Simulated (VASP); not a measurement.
# Ag3As (I4/mmm) in VASP: notebook, part 2 of 2

VASP 6.6.1. Earlier steps stand in the parts before.

**3. Single point, PBEsol**

Input file INCAR:

```
SYSTEM = Ag3As
PREC     = Accurate       ! precision mode
ENCUT    = 520            ! plane-wave cutoff, eV
EDIFF    = 1E-7           ! SCF threshold, eV
ISMEAR   = 1              ! smearing method
SIGMA    = 0.2            ! smearing width, eV
LREAL    = .FALSE.        ! projectors in reciprocal space
LASPH    = .TRUE.         ! aspherical terms in the spheres
NELM     = 100            ! most SCF steps
ALGO     = Normal         ! electronic algorithm
ISIF     = 2              ! what is computed and relaxed
LWAVE    = .FALSE.        ! write WAVECAR
LCHARG   = .TRUE.         ! write CHGCAR
GGA      = PS             ! functional
LELF     = .TRUE.         ! ELF
LVHAR    = .TRUE.       
NBANDS   = 27             ! bands
```

Input file KPOINTS:

```
Automatic mesh
0
G
  9 9 9
  0 0 0
```

Input file POSCAR:

```
Ag3As
1.0
   -2.1017580000      2.1017580000      4.1752540000
    2.1017580000     -2.1017580000      4.1752540000
    2.1017580000      2.1017580000     -4.1752540000
Ag As
3 1
Direct
    0.7500000000      0.2500000000      0.5000000000
    0.2500000000      0.7500000000      0.5000000000
    0.5000000000      0.5000000000      0.0000000000
    0.0000000000      0.0000000000      0.0000000000
```

Potentials or basis: VASP PAW PBE potentials, release 64 (Ag, As).

Command:

```sh
cat potpaw_PBE.64/Ag/POTCAR potpaw_PBE.64/As/POTCAR > POTCAR
mpirun -np 1 vasp_std > vasp.out
```

OUTCAR:

```text
SYSTEM = Ag3As
   PREC = Accurate
   ENCUT = 520
   EDIFF = 1E-7
   ISMEAR = 1
   LREAL = .FALSE.
   LASPH = .TRUE.
   NELM = 100
   ISIF = 2
   GGA = PS

 ion  position               nearest neighbor table
   1  0.750  0.250  0.500-   3 2.96   4 2.96   3 2.96   4 2.96   3 2.96   4 2.96   3 2.96   4 2.96
                             2 2.97   2 2.97   2 2.97   2 2.97
   2  0.250  0.750  0.500-   4 2.96   3 2.96   3 2.96   4 2.96   3 2.96   4 2.96   4 2.96   3 2.96
                             1 2.97   1 2.97   1 2.97   1 2.97
   3  0.500  0.500  0.000-   2 2.96   1 2.96   1 2.96   2 2.96   1 2.96   2 2.96   2 2.96   1 2.96
                             4 2.97   4 2.97   4 2.97   4 2.97
   4  0.000  0.000  0.000-   1 2.96   2 2.96   1 2.96   2 2.96   1 2.96   2 2.96   1 2.96   2 2.96
                             3 2.97   3 2.97   3 2.97   3 2.97

  LATTYP: Found a body centered tetragonal cell.
 ALAT       =     4.2035160000
 C/A-ratio  =     1.9865531617

  Lattice vectors:

 A1 = (  -2.1017580000,   2.1017580000,   4.1752540000)
 A2 = (   2.1017580000,  -2.1017580000,   4.1752540000)
 A3 = (   2.1017580000,   2.1017580000,  -4.1752540000)

Analysis of symmetry for initial positions (statically):
=====================================================================
 Subroutine PRICEL returns:
 Original cell was already a primitive cell.

 Routine SETGRP: Setting up the symmetry group for a
 body centered tetragonal supercell.

 Subroutine GETGRP returns: Found 16 space group operations
 (whereof 16 operations were pure point group operations)
 out of a pool of 16 trial point group operations.

The static configuration has the point symmetry D_4h.

Analysis of symmetry for dynamics (positions and initial velocities):
=====================================================================
 Subroutine PRICEL returns:
 Original cell was already a primitive cell.

 Routine SETGRP: Setting up the symmetry group for a
 body centered tetragonal supercell.

 Subroutine GETGRP returns: Found 16 space group operations
 (whereof 16 operations were pure point group operations)
 out of a pool of 16 trial point group operations.

The dynamic configuration has the point symmetry D_4h.

 Subroutine INISYM returns: Found 16 space group operations
 (whereof 16 operations are pure point group operations),
 and found     1 'primitive' translations

----------------------------------------------------------------------------------------

                                     Primitive cell

  volume of cell :      73.7748

  direct lattice vectors                    reciprocal lattice vectors
    -2.101758000  2.101758000  4.175254000     0.000000000  0.237896085  0.119753193
     2.101758000 -2.101758000  4.175254000     0.237896085  0.000000000  0.119753193
     2.101758000  2.101758000 -4.175254000     0.237896085  0.237896085  0.000000000

  length of vectors
     5.125184811  5.125184811  5.125184811     0.266336957  0.266336957  0.336435870

  position of ions in fractional coordinates (direct lattice)
     0.750000000  0.250000000  0.500000000
     0.250000000  0.750000000  0.500000000
     0.500000000  0.500000000  0.000000000
     0.000000000  0.000000000  0.000000000

  ion indices of the primitive-cell ions
   primitive index   ion index
                 1           1
                 2           2
                 3           3
                 4           4
[... 21 lines left out ...]

 Subroutine IBZKPT returns following result:
 ===========================================

 Found     75 irreducible k-points:

 Following reciprocal coordinates:
            Coordinates               Weight
  0.000000  0.000000  0.000000      1.000000
  0.111111  0.000000 -0.000000      8.000000
  0.222222 -0.000000  0.000000      8.000000
  0.333333  0.000000 -0.000000      8.000000
  0.444444 -0.000000  0.000000      8.000000
  0.111111  0.111111 -0.000000      8.000000
[... 16 lines left out ...]
 -0.333333  0.333333  0.000000      4.000000
  0.444444  0.444444  0.000000      8.000000
 [... further k-points ...]
   k-points           NKPTS =     75   k-points in BZ     NKDIM =     75   number of bands    NBANDS=     27
   number of dos      NEDOS =    301   number of ions     NIONS =      4
   total plane-waves  NPLWV =  64000
   dimension x,y,z NGX =    40 NGY =   40 NGZ =   40
   dimension x,y,z NGXF=    80 NGYF=   80 NGZF=   80
   ions per type =               3   1
   NGX,Y,Z   is equivalent  to a cutoff of  12.97, 12.97, 12.97 a.u.
   NGXF,Y,Z  is equivalent  to a cutoff of  25.95, 25.95, 25.95 a.u.
 SYSTEM =  Ag3As
   PREC   = accura    normal or accurate (medium, high low for compatibility)
   ISTART =      0    job   : 0-new  1-cont  2-samecut
   ICHARG =      2    charge: 1-file 2-atom 10-const
   ISPIN  =      1    spin polarized calculation?
   LNONCOLLINEAR =      F non collinear calculations
   LSORBIT =      F    spin-orbit coupling
   LASPH  =      T    aspherical Exc in radial PAW
   ENCUT  =  520.0 eV  38.22 Ry    6.18 a.u.   9.53  9.53  9.53*2*pi/ulx,y,z
   NELM   =    100;   NELMIN=  2; NELMDL= -5     # of ELM steps
   EDIFF  = 0.1E-06   stopping-criterion for ELM
   LREAL  =      F    real-space projection
   EDIFFG = 0.1E-05   stopping-criterion for IOM
   NSW    =      0    number of steps for IOM
   IBRION =     -1    ionic relax: 0-MD 1-quasi-New 2-CG
   NFREE  =      0    steps in history (QN), initial steepest desc. (CG)
   ISIF   =      2    stress and relaxation
   ISYM   =      2    0-nonsym 1-usesym 2-fastsym
   POTIM  = 0.5000    time-step for ionic-motion
   TEBEG  =    0.0;   TEEND  =   0.0 temperature during run
   PSTRESS=    0.0 pullay stress
   NELECT =      38.0000    total number of electrons
   NUPDOWN=      -1.0000    fix difference up-down
   EMIN   =  10.00;   EMAX   =-10.00  energy-range for DOS
   EFERMI =   0.00;   METHOD = LEGACY
   ISMEAR =     1;   SIGMA  =   0.20  broadening in eV -4-tet -1-fermi 0-gaus
   EFERMI_NEDOS =   21; number of points for ismear=-14 and -15
   IALGO  =     38    algorithm
   IMIX   =      4    mixing-type and parameters
     AMIX     =   0.40;   BMIX     =  1.00
     AMIX_MAG =   1.60;   BMIX_MAG =  1.00
  volume/ion in A,a.u.               =      18.44       124.46
  Fermi-wavevector in a.u.,A,eV,Ry     =   1.312300  2.479888 23.431033  1.722132
  Thomas-Fermi vector in A             =   2.442702
   LORBIT       =      0    0 simple, 1 ext, 2 COOP (PROOUT), +10 PAW based schemes
   GGA     = PS    functional components
   LHFCALC =     F    Hartree Fock is set to
   AEXX    =    0.0000 exact exchange contribution
   IVDW    =     0    specifies the selected vdW correction
   LEPSILON=     F    determine dielectric tensor
   LRPA    =     F    only Hartree local field effects (RPA)
 non-spin polarized calculation
 Methfessel and Paxton  Order N= 1 SIGMA  =   0.20
  energy-cutoff  :      520.00
  volume of cell :       73.77
 maximum number of plane-waves:      2007
 NGX is ok and might be reduce to    40
   NGX = 19   NGY = 19   NGZ = 19

 number of electron      38.0000000 magnetization

 Free energy of the ion-electron system (eV)
  ---------------------------------------------------
  ext. energy  EPLUGINS =         0.00000000
  ---------------------------------------------------
  free energy    TOTEN  =       -14.58058139 eV

  energy without entropy =      -14.58121268  energy(sigma->0) =      -14.58079182

 E-fermi :   7.2769     XC(G=0): -11.7098

 val. band max:        7.2619928866   @ k =  -0.1111   0.3333   0.1111
 cond. band min:       7.2856332354   @ k =  -0.1111  -0.2222   0.1111
 fundamental gap:      0.0236403488
 Fermi energy:         7.2769305203

 k-point     1 :       0.0000    0.0000    0.0000
  band No.  band energies     occupation
      1      -4.5004      2.00000
      2       1.2845      2.00000
      3       1.3658      2.00000
      4       1.5380      2.00000
      5       1.7932      2.00000
      6       1.7932      2.00000
[... 709 lines left out ...]
     26      15.9392      0.00000
     27      18.4296      0.00000

 [... further k-points ...]
[... 5 lines left out ...]
  --------------------------------------------------------------------------------------
  -------------------------------------------------------------------------------------
  Total       -3.2134427     -3.2134427     -2.8572491      0.0000000      0.0000000      0.0000000
  in kB      -69.7867265    -69.7867265    -62.0512272      0.0000000      0.0000000      0.0000000
  external PRESSURE =     -67.2082267 kB  Pullay stress =       0.0000000 kB

 VOLUME and BASIS-vectors are now :
 -----------------------------------------------------------------------------
  energy-cutoff  :      520.00
  volume of cell :       73.77
      direct lattice vectors                 reciprocal lattice vectors
    -2.101758000  2.101758000  4.175254000     0.000000000  0.237896085  0.119753193
     2.101758000 -2.101758000  4.175254000     0.237896085  0.000000000  0.119753193
     2.101758000  2.101758000 -4.175254000     0.237896085  0.237896085  0.000000000

 POSITION                                       TOTAL-FORCE (eV/Angst)
 -----------------------------------------------------------------------------------
      0.00000      2.10176      2.08763         0.000000     -0.000000     -0.000000
      2.10176      0.00000      2.08763        -0.000000     -0.000000      0.000000
      0.00000      0.00000      4.17525        -0.000000      0.000000     -0.000000
      0.00000      0.00000      0.00000        -0.000000      0.000000     -0.000000
 -----------------------------------------------------------------------------------
    total drift:                               -0.000000     -0.000000      0.000000

  FREE ENERGIE OF THE ION-ELECTRON SYSTEM (eV)
  ---------------------------------------------------
  free  energy   TOTEN  =       -14.5805813890 eV

  energy  without entropy=      -14.5812126783  energy(sigma->0) =      -14.58079182
```

It took 5.5 min on 1 thread of Intel Xeon 8259CL, shared host; peak memory 0.32 GiB.

Results:

```yaml
Free_energy: -14.5806 eV
Pressure: -6.7 GPa
Band_gap_on_the_k_mesh: zero (bands 19 and 20 overlap by 1.48 eV)
```

Caveat: the cell stands under tension; the PAW data sets were made with another functional, which shifts forces and pressure a little.

The gap in the log of VASP goes by the Fermi energy; the results here count the filled bands.